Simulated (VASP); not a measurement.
# NbReSi (P-62m) in VASP: single point with PBEsol+D4

Aim: the single point of NbReSi with PBEsol+D4.

Program: VASP 6.6.1. These are calculated values, not measurements. Logs are shortened: lines on timing, memory, paths and dates and some standing lists are left out, and cuts for length are marked.

### Step 1. The cell of the first run

The structure is hexagonal, space group P-62m (No. 189). The conventional cell has a = 6.816 Å, b = 6.816 Å, c = 3.299 Å, α = 90.00°, β = 90.00°, γ = 120.00°. Nb (site symmetry m2m) has 5 Si at 2.65 to 2.74 Å and 6 Re at 2.84 to 2.92 Å and 6 Nb at 3.30 to 3.60 Å within 3.6 Å. Within 3.4 Å of Si (site symmetry -6) lie 3 Re at 2.57 Å and 6 Nb at 2.65 Å and 2 Si at 3.30 Å. Within 3.3 Å of Si (site symmetry -62m) lie 6 Re at 2.41 Å and 3 Nb at 2.74 Å and 2 Si at 3.30 Å. Within 3.3 Å of Re (site symmetry m2m) lie 4 Si at 2.41 to 2.57 Å and 6 Nb at 2.84 to 2.92 Å and 4 Re at 3.05 to 3.30 Å.

### Step 2. Single point, PBEsol+D4

File INCAR:

```
SYSTEM = NbReSi
  PREC = Accurate
  ENCUT = 520
  EDIFF = 1E-6
  ISMEAR = 1
  SIGMA = 0.2
  LREAL = .False.
  LASPH = .True.
  NELM = 100
  ALGO = Normal
  ISIF = 2
  LWAVE = .False.
  LCHARG = .False.
  GGA = PS
  IVDW = 13
  NBANDS = 46
```

File KPOINTS:

```
Automatic mesh
0
Gamma
  3 3 4
  0 0 0.5
```

File POSCAR:

```
NbReSi
1.0
    6.8164060000      0.0000000000      0.0000000000
   -3.4082030000      5.9031810000      0.0000000000
    0.0000000000      0.0000000000      3.2986570000
Nb Si Re
3 3 3
Direct
    0.4018540000      0.4018540000      0.5000000000
    0.5981460000      0.0000000000      0.5000000000
    0.0000000000      0.5981460000      0.5000000000
    0.6666666667      0.3333333333      0.0000000000
    0.3333333333      0.6666666667      0.0000000000
    0.0000000000      0.0000000000      0.5000000000
    0.7414410000      0.7414410000      0.0000000000
    0.2585590000      0.0000000000      0.0000000000
    0.0000000000      0.2585590000      0.0000000000
```

Potentials or basis: VASP PAW PBE potentials, release 64 (Nb_sv, Si, Re).

Started as:

```
$ cat potpaw_PBE.64/Nb_sv/POTCAR potpaw_PBE.64/Si/POTCAR potpaw_PBE.64/Re/POTCAR > POTCAR
$ mpirun -np 1 vasp_std > vasp.out
```

OUTCAR:

```text
SYSTEM = NbReSi
   PREC = Accurate
   ENCUT = 520
   EDIFF = 1E-6
   ISMEAR = 1
   LREAL = .False.
   LASPH = .True.
   NELM = 100
   ISIF = 2
   GGA = PS
   IVDW = 13

 ion  position               nearest neighbor table
   1  0.402  0.402  0.500-   4 2.65   4 2.65   5 2.65   5 2.65   6 2.74   7 2.84   7 2.84   9 2.92
                             9 2.92   8 2.92   8 2.92
   2  0.598  0.000  0.500-   4 2.65   4 2.65   5 2.65   5 2.65   6 2.74   8 2.84   8 2.84   9 2.92
                             7 2.92   7 2.92   9 2.92
   3  0.000  0.598  0.500-   5 2.65   5 2.65   4 2.65   4 2.65   6 2.74   9 2.84   9 2.84   7 2.92
                             7 2.92   8 2.92   8 2.92
   4  0.667  0.333  0.000-   9 2.57   8 2.57   7 2.57   1 2.65   1 2.65   3 2.65   3 2.65   2 2.65
                             2 2.65
   5  0.333  0.667  0.000-   7 2.57   8 2.57   9 2.57   3 2.65   3 2.65   1 2.65   1 2.65   2 2.65
                             2 2.65
   6  0.000  0.000  0.500-   8 2.41   8 2.41   9 2.41   7 2.41   7 2.41   9 2.41   2 2.74   1 2.74
                             3 2.74
   7  0.741  0.741  0.000-   6 2.41   6 2.41   5 2.57   4 2.57   1 2.84   1 2.84   3 2.92   3 2.92
                             2 2.92   2 2.92   8 3.05   9 3.05
   8  0.259  0.000  0.000-   6 2.41   6 2.41   5 2.57   4 2.57   2 2.84   2 2.84   1 2.92   3 2.92
                             3 2.92   1 2.92   9 3.05   7 3.05
   9  0.000  0.259  0.000-   6 2.41   6 2.41   4 2.57   5 2.57   3 2.84   3 2.84   1 2.92   1 2.92
                             2 2.92   2 2.92   8 3.05   7 3.05

  LATTYP: Found a hexagonal cell.
 ALAT       =     6.8164060000
 C/A-ratio  =     0.4839290676

  Lattice vectors:

 A1 = (   6.8164060000,   0.0000000000,   0.0000000000)
 A2 = (  -3.4082030000,   5.9031810000,   0.0000000000)
 A3 = (   0.0000000000,   0.0000000000,   3.2986570000)

Analysis of symmetry for initial positions (statically):
=====================================================================
 Subroutine PRICEL returns:
 Original cell was already a primitive cell.

 Routine SETGRP: Setting up the symmetry group for a
 hexagonal supercell.

 Subroutine GETGRP returns: Found 12 space group operations
 (whereof 12 operations were pure point group operations)
 out of a pool of 24 trial point group operations.

The static configuration has the point symmetry D_3h.

Analysis of symmetry for dynamics (positions and initial velocities):
=====================================================================
 Subroutine PRICEL returns:
 Original cell was already a primitive cell.

 Routine SETGRP: Setting up the symmetry group for a
 hexagonal supercell.

 Subroutine GETGRP returns: Found 12 space group operations
 (whereof 12 operations were pure point group operations)
[... 109 lines left out ...]
   NUPDOWN=      -1.0000    fix difference up-down
   EMIN   =  10.00;   EMAX   =-10.00  energy-range for DOS
   EFERMI =   0.00;   METHOD = LEGACY
   ISMEAR =     1;   SIGMA  =   0.20  broadening in eV -4-tet -1-fermi 0-gaus
   EFERMI_NEDOS =   21; number of points for ismear=-14 and -15
   IALGO  =     38    algorithm
   IMIX   =      4    mixing-type and parameters
     AMIX     =   0.40;   BMIX     =  1.00
     AMIX_MAG =   1.60;   BMIX_MAG =  1.00
  volume/ion in A,a.u.               =      14.75        99.53
  Fermi-wavevector in a.u.,A,eV,Ry     =   1.335138  2.523045 24.253650  1.782593
  Thomas-Fermi vector in A             =   2.463865
   LORBIT       =      0    0 simple, 1 ext, 2 COOP (PROOUT), +10 PAW based schemes
   GGA     = PS    functional components
   LHFCALC =     F    Hartree Fock is set to
   AEXX    =    0.0000 exact exchange contribution
   IVDW    =    13    specifies the selected vdW correction
   LEPSILON=     F    determine dielectric tensor
   LRPA    =     F    only Hartree local field effects (RPA)
 non-spin polarized calculation
 Methfessel and Paxton  Order N= 1 SIGMA  =   0.20
  energy-cutoff  :      520.00
  volume of cell :      132.73
 maximum number of plane-waves:      3588
 NGX is ok and might be reduce to    54
   NGX = 25   NGY = 25   NGZ = 13

 number of electron      72.0000001 magnetization

 Free energy of the ion-electron system (eV)
  ---------------------------------------------------
  ext. energy  EPLUGINS =         0.00000000
  ---------------------------------------------------
  free energy    TOTEN  =       -95.16231506 eV

  energy without entropy =      -95.15183291  energy(sigma->0) =      -95.15882101

 E-fermi :  11.0553     XC(G=0): -12.8997

 val. band max:       11.0050516772   @ k =   0.3333   0.3333   0.3750
 cond. band min:      11.0575454701   @ k =   0.3333   0.0000   0.1250
 fundamental gap:      0.0524937929
 Fermi energy:        11.0552620337

 k-point     1 :       0.0000    0.0000    0.1250
  band No.  band energies     occupation
      1     -44.2519      2.00000
      2     -44.2411      2.00000
      3     -44.2411      2.00000
      4     -20.5491      2.00000
      5     -20.4459      2.00000
      6     -20.4459      2.00000
[... 283 lines left out ...]
     45      13.4236     -0.00000
     46      13.6492     -0.00000

------------------------ aborting loop because EDIFF is reached ----------------------------------------

  DFT-D4 for vdW energy calculation

  Edisp (eV):   -2.72875

  FORCE on cell =-STRESS in cart. coord.  units (eV):
  Direction    XX          YY          ZZ          XY          YZ          ZX
  --------------------------------------------------------------------------------------
  -------------------------------------------------------------------------------------
  Total      -3.15802    -3.15802    -4.51951     0.00000     0.00000     0.00000
  in kB     -38.11947   -38.11947   -54.55354     0.00000     0.00000     0.00000
  external pressure =      -43.60 kB  Pullay stress =        0.00 kB

 VOLUME and BASIS-vectors are now :
 -----------------------------------------------------------------------------
  energy-cutoff  :      520.00
  volume of cell :      132.73
      direct lattice vectors                 reciprocal lattice vectors
     6.816406000  0.000000000  0.000000000     0.146704876  0.084700096  0.000000000
    -3.408203000  5.903181000  0.000000000     0.000000000  0.169400193  0.000000000
     0.000000000  0.000000000  3.298657000     0.000000000  0.000000000  0.303153677

 POSITION                                       TOTAL-FORCE (eV/Angst)
 -----------------------------------------------------------------------------------
      1.36960      2.37222      1.64933         0.002076      0.003596      0.000000
      4.07721      0.00000      1.64933        -0.004152     -0.000000      0.000000
     -2.03860      3.53096      1.64933         0.002076     -0.003596      0.000000
      3.40820      1.96773      0.00000         0.000000     -0.000000      0.000000
     -0.00000      3.93545      0.00000         0.000000     -0.000000      0.000000
      0.00000      0.00000      1.64933         0.000000     -0.000000      0.000000
      2.52698      4.37686      0.00000         0.165591      0.286812     -0.000000
      1.76244      0.00000      0.00000        -0.331182     -0.000000      0.000000
     -0.88122      1.52632      0.00000         0.165591     -0.286812      0.000000
 -----------------------------------------------------------------------------------
    total drift:                                0.000000      0.000001     -0.000001

  FREE ENERGIE OF THE ION-ELECTRON SYSTEM (eV)
  ---------------------------------------------------
  free  energy   TOTEN  =       -97.8910657909 eV

  energy  without entropy=      -97.8805836410  energy(sigma->0) =      -97.88757174
```

OSZICAR:

```text
N       E                     dE             d eps       ncg     rms          rms(c)
DAV:   1     0.633884851404E+03    0.63388E+03   -0.36746E+04  1104   0.178E+03
DAV:   2    -0.141844127917E+02   -0.64807E+03   -0.63069E+03  1008   0.704E+02
DAV:   3    -0.832383396698E+02   -0.69054E+02   -0.66513E+02  1096   0.245E+02
[... 15 lines left out ...]
DAV:  19    -0.951623036965E+02   -0.14557E-04   -0.14455E-04   528   0.304E-02    0.101E-03
DAV:  20    -0.951623110235E+02   -0.73271E-05   -0.73703E-05   528   0.212E-02    0.155E-03
DAV:  21    -0.951623136187E+02   -0.25952E-05   -0.25192E-05   528   0.174E-02    0.394E-04
DAV:  22    -0.951623146404E+02   -0.10217E-05   -0.10245E-05   528   0.141E-02    0.542E-04
DAV:  23    -0.951623150551E+02   -0.41470E-06   -0.42821E-06   528   0.115E-02
   1 F= -.97891066E+02 E0= -.97887572E+02  d E =-.104821E-01
```

Wall time 69 s (1 thread of Intel Xeon 6975P-C (Granite Rapids), shared host); peak memory 0.28 GiB.

What came out:

| Quantity | Value |
| --- | --- |
| Free energy | -97.8911 eV |
| Pressure | -4.4 GPa |
| Largest force | 0.331 eV/Å |
| Band gap on the k mesh | zero (bands 36 and 37 overlap by 0.94 eV) |
| Dispersion energy per atom | -0.303 eV |

Forces on the atoms (eV/Å):
```
Nb   0.002  0.004  0.000
Nb  -0.004  0.000  0.000
Nb   0.002 -0.004  0.000
Si   0.000  0.000  0.000
Si   0.000  0.000  0.000
Si   0.000  0.000  0.000
Re   0.166  0.287  0.000
Re  -0.331  0.000  0.000
Re   0.166 -0.287  0.000
```

Caveat: the k points lie up to 0.48 Å⁻¹ apart, too coarse for converged energies and pressures of a metal; the PAW data sets were made with another functional, which shifts forces and pressure a little; spin-orbit coupling is left out, which moves the levels of the heavy elements.

The gap in the log of VASP goes by the Fermi energy; the results here count the filled bands.